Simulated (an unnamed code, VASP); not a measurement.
## Cross-check of Al30Si12AsO71 (amorphous 46SiO2-54Al2O3 (mol %)) between VASP and the unnamed code

Aim: how closely do two programs agree when they are given the same cell, functional and k mesh? Of the first pair: The structure shown is the start of the unnamed-code relaxation below; VASP solves that cell, so the two are compared at the walk's first step.

Main program and level: unnamed code; plane waves, with VASP 6.6.1 beside it; PBE.

**1. Set-up**

The cell holds 114 atoms: 12 Si, 1 As, 30 Al and 71 O. Its edges and angles: a = 11.246 Å, b = 11.246 Å, c = 11.246 Å, α = 90.0°, β = 90.0°, γ = 90.0°. It derives from Al30Si13O71 (amorphous 46SiO2-54Al2O3 (mol %)). As first built, before any earlier steps moved the atoms or strained the cell (in the runner's words): 114 atoms (13 Si, 30 Al, 71 O) placed at random at 2.7 g/cm^3, melted at 5000 K for 10 ps at fixed volume with the Morse and Coulomb pair potential with partial charges (Pedone, Malavasi, Menziani, Cormack and Segre, J. Phys. Chem. B 110, 11780 (2006)). Quenched from 5000 K to 300 K at 50 K/ps and fixed volume, held 5 ps, then minimised at fixed cell. Nearest the centre at fractional (0.278, 0.643, 0.175): As13 at 0.00 Å, O61 at 1.59 Å, O81 at 1.63 Å, O112 at 1.65 Å, O73 at 1.75 Å, Si1 at 2.97 Å, Al32 at 3.05 Å, Si3 at 3.13 Å.

**2. The unnamed code: relaxation, PBE**

The unnamed code runs on its default PAW (the set named soft_2) files.

The two programs are compared at the cell with which this relaxation starts, whose forces are those of its first step.

input.yaml reads:

```yaml
crystal:
  lattice:
    - [11.2458, 0.0, 0.0]
    - [0.0, 11.2458, 0.0]
    - [0.0, 0.0, 11.2458]
  atoms:
    - { symbol: Si, position: [0.059, 0.67757, 0.03194] }
    - { symbol: Si, position: [0.99951, 0.38747, 0.4347] }
    - { symbol: Si, position: [0.52443, 0.66094, 0.04763] }
    - { symbol: Si, position: [0.58135, 0.6943, 0.5118] }
[... 3 atom lines left out ...]
    - { symbol: Si, position: [0.54666, 0.92369, 0.13634] }
[... 2 atom lines left out ...]
    - { symbol: Si, position: [0.19724, 0.13051, 0.19822] }
[... 1 atom line left out ...]
    - { symbol: Si, position: [0.69609, 0.70233, 0.84004] }
    - { symbol: Al, position: [0.35847, 0.83402, 0.7865] }
    - { symbol: Al, position: [0.24282, 0.38648, 0.31675] }
[... 5 atom lines left out ...]
    - { symbol: Al, position: [0.84685, 0.61087, 0.98813] }
    - { symbol: Al, position: [0.21893, 0.90681, 0.30617] }
[... 1 atom line left out ...]
    - { symbol: Al, position: [0.32768, 0.0174, 0.96396] }
[... 2 atom lines left out ...]
    - { symbol: Al, position: [0.05233, 0.95764, 0.0543] }
    - { symbol: Al, position: [0.38843, 0.25107, 0.10202] }
    - { symbol: Al, position: [0.19828, 0.84323, 0.53607] }
[... 2 atom lines left out ...]
    - { symbol: Al, position: [0.34419, 0.60739, 0.43514] }
[... 2 atom lines left out ...]
    - { symbol: Al, position: [0.46633, 0.92192, 0.40623] }
[... 5 atom lines left out ...]
    - { symbol: Al, position: [0.86706, 0.70685, 0.2554] }
[... 8 atom lines left out ...]
    - { symbol: O, position: [0.48831, 0.99716, 0.01812] }
[... 3 atom lines left out ...]
    - { symbol: O, position: [0.09728, 0.43423, 0.34049] }
[... 1 atom line left out ...]
    - { symbol: O, position: [0.48716, 0.66214, 0.40837] }
[... 2 atom lines left out ...]
    - { symbol: O, position: [0.86345, 0.86225, 0.26438] }
[... 1 atom line left out ...]
    - { symbol: O, position: [0.24782, 0.76065, 0.24721], spin: 0.6 }
[... 1 atom line left out ...]
    - { symbol: O, position: [0.92261, 0.7164, 0.41021] }
[... 3 atom lines left out ...]
    - { symbol: O, position: [0.29887, 0.87563, 0.92051] }
    - { symbol: O, position: [0.31833, 0.3094, 0.43619] }
    - { symbol: O, position: [0.57461, 0.5447, 0.11554] }
    - { symbol: O, position: [0.57443, 0.78741, 0.09538] }
[... 2 atom lines left out ...]
    - { symbol: O, position: [0.30545, 0.53875, 0.28735], spin: 0.6 }
[... 2 atom lines left out ...]
    - { symbol: O, position: [0.14881, 0.97529, 0.17594] }
    - { symbol: O, position: [0.31835, 0.88661, 0.43666] }
    - { symbol: O, position: [0.34767, 0.32113, 0.97239] }
    - { symbol: O, position: [0.32574, 0.6777, 0.74779] }
[... 1 atom line left out ...]
    - { symbol: O, position: [0.3825, 0.65198, 0.07464], spin: 0.6 }
    - { symbol: O, position: [0.45975, 0.91986, 0.25022] }
[... 1 atom line left out ...]
    - { symbol: O, position: [0.09771, 0.89277, 0.41673] }
    - { symbol: O, position: [0.9933, 0.60716, 0.91663] }
    - { symbol: O, position: [0.23179, 0.68439, 0.51465] }
[... 10 atom lines left out ...]
    - { symbol: O, position: [0.26662, 0.2789, 0.20707] }
[... 1 atom line left out ...]
    - { symbol: O, position: [0.94122, 0.66671, 0.12138] }
[... 2 atom lines left out ...]
    - { symbol: O, position: [0.25354, 0.07876, 0.32567] }
[... 3 atom lines left out ...]
    - { symbol: O, position: [0.36344, 0.50735, 0.56032] }
[... 1 atom line left out ...]
    - { symbol: O, position: [0.56641, 0.66439, 0.90236] }
    - { symbol: O, position: [0.0727, 0.81433, 0.99901] }
[... 2 atom lines left out ...]
    - { symbol: O, position: [0.16473, 0.60029, 0.0919], spin: 0.6 }
[... 1 atom line left out ...]
    - { symbol: O, position: [0.28347, 0.10518, 0.82579] }
magnetization:
  spin_polarized: true
kpoints:
  mp_grid: { grid: [1, 1, 1] }
hamiltonian:
  xc: pbe
scf:
  occupations: { method: fermi_dirac, width: 0.025 }
  lower_state_search: "off"
output:
  forces: true
  eigenvalues: true
relax:
  f_tol: 0.05
  max_steps: 90
```

Run with:

```sh
dft run input.yaml --threads 4 --pin off --max-ram 8192MiB --backend cpu --events-out ev --progress --plain --runs-dir out
```

Numbers of over 12 decimals in the logs are rounded to 6 here.

What it wrote:

```text
Engine: dft, x86_64-unknown-linux-gnu
Pseudopotentials: kind: paw
Pseudopotential: Si, paw, valence charge 4, recommended cutoff 420 eV (normal), Si.paw
Pseudopotential: As, paw, valence charge 15, recommended cutoff 420 eV (normal), As.paw
Pseudopotential: Al, paw, valence charge 3, recommended cutoff 420 eV (normal), Al.paw
Pseudopotential: O, paw, valence charge 6, recommended cutoff 420 eV (normal), O.paw
Functional definition: PBE
  parameter kappa = 0.804
  parameter beta = 0.066725
  exchange = pbe_x(kappa = kappa, mu = beta*pi^2/3)
  correlation = pbe_c(beta = beta)
Crystal: 114 atoms, lattice volume = 1422.234 Å³
Basis set: ecut = 420 eV, 27825 PW (Γ), exchange–correlation on 160×160×160 points (8 copies of the dense FFT grid, shifted against one another)
Bands: 405, of which v1, the nominal top of the filled ones, is band 290 counted from 1 (289 counted from 0)
Symmetry: 1 space group operations
Space group: P1 (ITA 1), of the structure as read, at distance tolerance 1.1e-4 Å
Magnetic group: BNS 1.1 (UNI 1), of the structure as read, at distance tolerance 1.1e-4 Å
k-points: 1
Non-local potential: Si, projectors of the file, l = 0: 2, l = 1: 2, l = 2: 2
Non-local potential: As, projectors of the file, l = 0: 2, l = 1: 2, l = 2: 3, l = 3: 1
Non-local potential: Al, projectors of the file, l = 0: 2, l = 1: 2, l = 2: 1
Non-local potential: O, projectors of the file, l = 0: 2, l = 1: 2, l = 2: 1
PAW form: soft (Blöchl's): semilocal exchange-correlation on the pseudo side does not see the compensation charge
PAW one-centre angular grid: Si, 110 points (default); XC on 64 Gauss nodes
PAW one-centre angular grid: As, 590 points (default); XC on 64 Gauss nodes
PAW one-centre angular grid: Al, 110 points (default); XC on 64 Gauss nodes
PAW one-centre angular grid: O, 110 points (default); XC on 64 Gauss nodes
Initial density: superposition of atomic densities (chi_scale 0.1, normalization cell, long waves kept (reshape's long-wave potential 0.27 eV rms))
Starting moments: Σ|m| = 3 μB on 5 of 114 sites
Initial wavefunctions: pseudopotential atomic-orbital guess
Functional: x = pbe(κ = 0.804, μ = 0.219515), c = pbe(β = 0.066725)
SCF iter   1: F=—  HF=-69092.532867 eV  |F-HF|=—  |Δ(HF+E_count)|=         —  Δρ=6.40e-2 (↑6.05e-2 ↓6.40e-2)  dr2=2.21e2  dr2_m=1.20e0  M=0.998 μB ∫|m|=1.108 μB  β_m=0.30  ethr=3.10e-3  ⟨swp⟩=6.0  Hψ=3604  notcnv=0  defer=58
preconditioner: auto → Resta (q_TF=auto, 2.349 Å⁻¹)  ε∞=2.9  [insulator: Δε(μ)=0.358 eV  Ē_g=16.833 eV  σ=0.025 eV  W_gap=1.00  n_scr=304 (ndim 8)  ℏωp=23.4 eV  f_vac=0.048  D(μ)=0.06/eV (n_scr^D=0)  ε∞_Penn≈2.9]
spin=Collinear: Resta preconditioning applied to the charge; magnetization (m = ρ↑ − ρ↓) channel mixes plain (no charge-response kernel on spin).
SCF iter   2: F=—  HF=-69040.656486 eV  |F-HF|=—  |Δ(HF+E_count)|=    5.19e1  Δρ=2.95e-2 (↑2.69e-2 ↓2.95e-2)  dr2=4.80e1  dr2_m=6.71e-1  M=0.981 μB ∫|m|=1.071 μB  β_m=0.30  ethr=3.10e-3  ⟨swp⟩=3.0  Hψ=1525  notcnv=0  defer=217
SCF iter   3: F=—  HF=-69029.794653 eV  |F-HF|=—  |Δ(HF+E_count)|=    1.09e1  Δρ=1.70e-2 (↑1.64e-2 ↓1.70e-2)  dr2=7.59e0  dr2_m=3.72e-1  M=0.961 μB ∫|m|=1.039 μB  β_m=0.30  ethr=3.10e-3  ⟨swp⟩=2.0  Hψ=1417  notcnv=0  defer=217
SCF iter   4: F=—  HF=-69029.036666 eV  |F-HF|=—  |Δ(HF+E_count)|=   7.58e-1  Δρ=4.52e-3 (↑4.26e-3 ↓4.52e-3)  dr2=3.34e-1  dr2_m=1.83e-1  M=0.973 μB ∫|m|=1.044 μB  β_m=0.30  ethr=1.31e-3  ⟨swp⟩=5.0  Hψ=1197  notcnv=0  defer=217
SCF iter   5: F=—  HF=-69029.143405 eV  |F-HF|=—  |Δ(HF+E_count)|=   1.07e-1  Δρ=3.22e-3 (↑3.22e-3 ↓3.04e-3)  dr2=9.78e-2  dr2_m=9.90e-2  M=0.971 μB ∫|m|=1.039 μB  β_m=0.30  ethr=5.78e-5  ⟨swp⟩=2.0  Hψ=960  notcnv=0  defer=222
SCF iter   6: F=—  HF=-69029.224583 eV  |F-HF|=—  |Δ(HF+E_count)|=   8.12e-2  Δρ=2.24e-3 (↑2.24e-3 ↓2.13e-3)  dr2=2.85e-2  dr2_m=5.39e-2  M=0.970 μB ∫|m|=1.034 μB  β_m=0.30  ethr=1.69e-5  ⟨swp⟩=2.0  Hψ=1088  notcnv=0  defer=222
SCF iter   7: F=—  HF=-69029.267370 eV  |F-HF|=—  |Δ(HF+E_count)|=   4.28e-2  Δρ=1.52e-3 (↑1.50e-3 ↓1.52e-3)  dr2=3.01e-3  dr2_m=2.91e-2  M=0.969 μB ∫|m|=1.033 μB  β_m=0.30  ethr=4.92e-6  ⟨swp⟩=2.5  Hψ=1025  notcnv=0  defer=222
Mixer restart at iter 7: flushing history
spin-set hold released at iteration 7 (site moments contracting): the magnetisation degrees of freedom join the quasi-Newton model from the next iteration; the mixer history was flushed
SCF iter   8: F=—  HF=-69029.273750 eV  |F-HF|=—  |Δ(HF+E_count)|=   6.38e-3  Δρ=1.12e-3 (↑1.12e-3 ↓1.12e-3)  dr2=1.80e-3  dr2_m=1.61e-2  M=0.970 μB ∫|m|=1.033 μB  β_m=0.65  ethr=5.20e-7  ⟨swp⟩=2.0  Hψ=1180  notcnv=0  defer=222
SCF iter   9: F=—  HF=-69029.282939 eV  |F-HF|=—  |Δ(HF+E_count)|=   9.19e-3  Δρ=1.05e-4 (↑8.63e-5 ↓1.05e-4)  dr2=2.32e-4  dr2_m=8.46e-5  M=0.974 μB ∫|m|=1.043 μB  β_m=0.75  ethr=3.11e-7  ⟨swp⟩=3.0  Hψ=1491  notcnv=0  defer=222
[...]
- { symbol: Si, position: [0.548960, 0.924261, 0.136573] }
    - { symbol: Si, position: [0.859452, 0.624778, 0.502162] }
    - { symbol: As, position: [0.290047, 0.642560, 0.159195] }
    - { symbol: Si, position: [0.194657, 0.129929, 0.200224] }
    - { symbol: Si, position: [0.693565, 0.509580, 0.168681] }
    - { symbol: Si, position: [0.701853, 0.703451, 0.830020] }
    - { symbol: Al, position: [0.359718, 0.834064, 0.787249] }
    - { symbol: Al, position: [0.239016, 0.380226, 0.324271] }
    - { symbol: Al, position: [0.358735, 0.340708, 0.591054] }
    - { symbol: Al, position: [0.833515, 0.170958, 0.439105] }
    - { symbol: Al, position: [0.192995, 0.648756, 0.670367] }
    - { symbol: Al, position: [0.928112, 0.247004, 0.185360] }
    - { symbol: Al, position: [0.581736, 0.152566, 0.531616] }
    - { symbol: Al, position: [0.844615, 0.609611, 0.983126] }
    - { symbol: Al, position: [0.215964, 0.907703, 0.305896] }
    - { symbol: Al, position: [0.330499, 0.141668, 0.443859] }
    - { symbol: Al, position: [0.327751, 0.019454, 0.964701] }
    - { symbol: Al, position: [0.564189, 0.036731, 0.876546] }
    - { symbol: Al, position: [0.839245, 0.272672, 0.716615] }
    - { symbol: Al, position: [0.049653, 0.960948, 0.054417] }
    - { symbol: Al, position: [0.386226, 0.249186, 0.107187] }
    - { symbol: Al, position: [0.200996, 0.838358, 0.535938] }
    - { symbol: Al, position: [0.950933, 0.814795, 0.677736] }
    - { symbol: Al, position: [0.652120, 0.238500, 0.250754] }
    - { symbol: Al, position: [0.350824, 0.594621, 0.448917] }
    - { symbol: Al, position: [0.936893, 0.048986, 0.689245] }
    - { symbol: Al, position: [0.095787, 0.371072, 0.702392] }
    - { symbol: Al, position: [0.467163, 0.917576, 0.406484] }
    - { symbol: Al, position: [0.439740, 0.559939, 0.711480] }
    - { symbol: Al, position: [0.270404, 0.272381, 0.855470] }
    - { symbol: Al, position: [0.827063, 0.917863, 0.927823] }
    - { symbol: Al, position: [0.941117, 0.550411, 0.760589] }
    - { symbol: Al, position: [0.938764, 0.895363, 0.412548] }
    - { symbol: Al, position: [0.866576, 0.707635, 0.251021] }
    - { symbol: Al, position: [0.615311, 0.908258, 0.663265] }
    - { symbol: Al, position: [0.553112, 0.299577, 0.759074] }
    - { symbol: O, position: [0.698661, 0.316608, 0.722520] }
    - { symbol: O, position: [0.501256, 0.913776, 0.776470] }
    - { symbol: O, position: [0.549796, 0.650154, 0.649815] }
    - { symbol: O, position: [0.900397, 0.490641, 0.473988] }
    - { symbol: O, position: [0.101859, 0.533469, 0.715595] }
    - { symbol: O, position: [0.514915, 0.177336, 0.847418] }
    - { symbol: O, position: [0.487949, 0.996611, 0.019418] }
    - { symbol: O, position: [0.870567, 0.038129, 0.358128] }
    - { symbol: O, position: [0.106698, 0.289123, 0.855815] }
    - { symbol: O, position: [0.787360, 0.583899, 0.822188] }
    - { symbol: O, position: [0.091060, 0.427818, 0.334149] }
    - { symbol: O, position: [0.496621, 0.264479, 0.604279] }
    - { symbol: O, position: [0.488174, 0.659222, 0.415817] }
    - { symbol: O, position: [0.288357, 0.130910, 0.590700] }
    - { symbol: O, position: [0.872613, 0.168547, 0.593001] }
    - { symbol: O, position: [0.866979, 0.863487, 0.260545] }
    - { symbol: O, position: [0.792895, 0.160036, 0.194634] }
    - { symbol: O, position: [0.233876, 0.766254, 0.226196] }
    - { symbol: O, position: [0.471754, 0.429963, 0.781526] }
    - { symbol: O, position: [0.922361, 0.715854, 0.405902] }
    - { symbol: O, position: [0.718460, 0.648724, 0.493286] }
    - { symbol: O, position: [0.516161, 0.219510, 0.183133] }
    - { symbol: O, position: [0.776302, 0.493729, 0.051631] }
    - { symbol: O, position: [0.294682, 0.880322, 0.917092] }
[...]
- { symbol: O, position: [0.091661, 0.053716, 0.683286] }
    - { symbol: O, position: [0.573447, 0.667705, 0.893398] }
    - { symbol: O, position: [0.065747, 0.818510, 0.995457] }
    - { symbol: O, position: [0.919072, 0.917306, 0.795906] }
    - { symbol: O, position: [0.784456, 0.760835, 0.946395] }
    - { symbol: O, position: [0.168164, 0.599340, 0.067009] }
    - { symbol: O, position: [0.678907, 0.198866, 0.410853] }
    - { symbol: O, position: [0.282866, 0.106638, 0.827909] }
```

Wall time 16 min (4 threads of Intel Xeon at 2.50GHz (Skylake/Cascade Lake), shared host); peak memory 3.2 GiB.

**3. VASP: single point, PBE, start cell, pair 1**

The same cell, functional, mesh and smearing now go to VASP, with its own data sets.

Lines of VASP's logs that name or quote its potential files are left out.

INCAR reads:

```
SYSTEM = Al30Si12AsO71
PREC = Accurate
ENCUT = 520
EDIFF = 1E-06
NELM = 200
ISMEAR = -1
SIGMA = 0.025
LREAL = Auto
ALGO = Normal
GGA = PE
NBANDS = 368
ISPIN = 2
MAGMOM = 0 -0 0 -0 0 0 0 -0 0 0 -0 0 0.09 -0 0 -0 0 0 0 0 0 0 0 0 0 0 0 0 0 0 0 0 0 0 0 0 0 0 0 0 0 0 0 0 -0 0 0 0 0 0 0 0 0 0 0 0 0 0 0 0 0.09 0 -0 0 0 0 0.01 0.01 -0 0 0 0 0.2 0 0 0.01 -0 0 0 0 0.15 0 0 0 0 -0 0 0 0 0 -0 -0 0 0 0 0 -0 0 0 0 0 0 0 0 0 0 0 0 0 0 0 0.05 0 0
LORBIT = 11
LWAVE = .FALSE.
LCHARG = .FALSE.
ISIF = 2
LASPH = .TRUE.
GGA_COMPAT = .FALSE.
NCORE = 4
```

POSCAR reads:

```
Al30Si12AsO71
1.0
   11.2458000000      0.0000000000      0.0000000000
    0.0000000000     11.2458000000      0.0000000000
    0.0000000000      0.0000000000     11.2458000000
Si As Al O
12 1 30 71
Direct
    0.0589998044      0.6775685145      0.0319408135
    0.9995109285      0.3874690996      0.4346956197
    0.5244268972      0.6609400843      0.0476266695
    0.5813459247      0.6943036511      0.5117999609
[... 3 atom lines left out ...]
    0.5466574188      0.9236870654      0.1363442352
[... 2 atom lines left out ...]
    0.7040939729      0.5033523627      0.1714417827
[... 1 atom line left out ...]
    0.2780415800      0.6429867150      0.1748297142
    0.3584716072      0.8340180334      0.7864980704
    0.2428195415      0.3864820644      0.3167493642
[... 5 atom lines left out ...]
    0.8468494905      0.6108680574      0.9881289015
    0.2189261769      0.9068096534      0.3061676359
[... 1 atom line left out ...]
    0.3276778886      0.0174020523      0.9639598784
[... 2 atom lines left out ...]
    0.0523306479      0.9576375180      0.0542958260
    0.3884294581      0.2510715111      0.1020203098
    0.1982784684      0.8432303616      0.5360667983
[... 2 atom lines left out ...]
    0.3441907201      0.6073912038      0.4351402301
[... 2 atom lines left out ...]
    0.4663340981      0.9219175159      0.4062316598
[... 5 atom lines left out ...]
    0.8670614807      0.7068505575      0.2554020168
[... 8 atom lines left out ...]
    0.4883067456      0.9971633854      0.0181223212
[... 3 atom lines left out ...]
    0.0972807626      0.4342332248      0.3404915613
[... 1 atom line left out ...]
    0.4871596507      0.6621405325      0.4083657899
[... 2 atom lines left out ...]
    0.8634512440      0.8622507959      0.2643831475
[... 1 atom line left out ...]
    0.2478169628      0.7606484199      0.2472122926
[... 1 atom line left out ...]
    0.9226111081      0.7164007896      0.4102064771
[... 3 atom lines left out ...]
    0.2988671326      0.8756335699      0.9205125469
    0.3183321773      0.3094043999      0.4361895108
    0.5746056305      0.5447011329      0.1155364669
    0.5744277864      0.7874139679      0.0953778299
[... 2 atom lines left out ...]
    0.3054473670      0.5387522453      0.2873517224
[... 2 atom lines left out ...]
    0.1488111117      0.9752885522      0.1759412403
    0.3183499618      0.8866065553      0.4366607978
    0.3476675737      0.3211332231      0.9723896922
    0.3257393871      0.6777018976      0.7477902862
[... 1 atom line left out ...]
    0.3824983549      0.6519767380      0.0746411994
    0.4597538637      0.9198634157      0.2502178591
[... 1 atom line left out ...]
    0.0977075886      0.8927688559      0.4167333582
    0.9933041669      0.6071600064      0.9166266517
    0.2317932028      0.6843888385      0.5146543598
[... 10 atom lines left out ...]
    0.2666239841      0.2789041242      0.2070728628
[... 1 atom line left out ...]
    0.9412225008      0.6667111277      0.1213786480
[... 2 atom lines left out ...]
    0.2535435451      0.0787582920      0.3256682495
[... 3 atom lines left out ...]
    0.3634423518      0.5073538566      0.5603158513
[... 1 atom line left out ...]
    0.5664070142      0.6643902613      0.9023635491
    0.0727026979      0.8143306835      0.9990129648
[... 2 atom lines left out ...]
    0.1647281652      0.6002863291      0.0919009764
[... 1 atom line left out ...]
    0.2834658272      0.1051770439      0.8257927404
```

KPOINTS reads:

```
Automatic mesh
0
Gamma
1 1 1
0 0 0
```

PAW data sets: Si, As, Al and O (PBE family, release 64).

Run with:

```sh
mpirun -np 16 vasp_gam
```

What it wrote:

```text
[banner, memory and clock lines left out]
running   16 mpi-ranks, on    1 nodes
[...]
LDA part: xc-table for (Slater+PW92), standard interpolation
 POSCAR, INCAR and KPOINTS ok, starting setup
[...]
entering main loop
       N       E                     dE             d eps       ncg     rms          rms(c)
DAV:   1     0.497583060647E+04    0.49758E+04   -0.33250E+05  1496   0.151E+03
DAV:   2    -0.514302699835E+03   -0.54901E+04   -0.53089E+04  1816   0.363E+02
DAV:   3    -0.959534332574E+03   -0.44523E+03   -0.44181E+03  1736   0.109E+02
DAV:   4    -0.968498585435E+03   -0.89643E+01   -0.89051E+01  1760   0.168E+01
[...]
DAV:  17    -0.842269492847E+03    0.14724E-04   -0.10628E-04  1792   0.320E-02    0.199E-02
DAV:  18    -0.842269491769E+03    0.10772E-05   -0.49315E-05  1760   0.162E-02    0.119E-02
DAV:  19    -0.842269491343E+03    0.42631E-06   -0.69011E-06  1728   0.633E-03
   1 F= -.84226949E+03 E0= -.84226793E+03  d E =-.313261E-02  mag=     0.9770
```

From OUTCAR (step 3):

```text
  Total       37.2733415     17.8056728    -10.8489053     17.1767573      1.4297015    -16.0778561
  in kB       41.9892236     20.0584747    -12.2215259     19.3499877      1.6105896    -18.1120518
  external PRESSURE =      16.6087241 kB  Pullay stress =       0.0000000 kB

 POSITION                                       TOTAL-FORCE (eV/Angst)
 -----------------------------------------------------------------------------------
[...]
4        0.653   0.986   0.000   1.639
    5        0.650   0.982   0.000   1.632
    6        0.647   0.957   0.000   1.604
    7        0.599   0.848   0.000   1.448
    8        0.635   0.950   0.000   1.586
    9        0.640   0.967   0.000   1.607
   10        0.620   0.918   0.000   1.538
   11        0.657   1.010   0.000   1.667
   12        0.648   0.935   0.000   1.583
   13        1.143   1.505   0.502   3.150
   14        0.338   0.412   0.000   0.750
   15        0.343   0.418   0.000   0.761
   16        0.326   0.405   0.000   0.731
[...]
--------------------------------------------------
tot        128.998 283.265   0.502 412.766

 magnetization (x)
# of ion       s       p       d       tot
------------------------------------------
    1        0.010   0.006   0.000   0.017
    2        0.001   0.000   0.000   0.001
    3        0.010   0.007   0.000   0.017
    4        0.002   0.000   0.000   0.002
    5        0.001   0.000   0.000   0.001
    6        0.001   0.000   0.000   0.001
    7        0.002   0.000   0.000   0.002
    8        0.001   0.000   0.000   0.001
    9        0.001   0.000   0.000   0.002
   10        0.002   0.000   0.000   0.002
   11        0.001   0.000   0.000   0.001
   12        0.004   0.002   0.000   0.006
   13        0.109   0.022   0.002   0.134
[...]
--------------------------------------------------
tot          0.371   0.152   0.002   0.525

[... 3 further parts left out ...]
[key lines of the parts left out:]
E-fermi :   5.7711
```

The run ends at a pressure of 1.66 GPa, with forces up to 5.1 eV/Å.

[end of part 1 of 2]

[Lines on the potential files, build, host, timing and source positions are cut from VASP's logs without a mark.]

[Logs are printed without paths, hosts, clocks, repeated set-up lines and the standing remarks that a program may print on its own settings, such as how far it seeks lower states.]

[Hosts, paths, dates, database ids (printed as entryN), source tags and the programs' standing remarks are cut or masked in the printed files.]

[VASP runs that did not converge can be left out without a line of their own.]
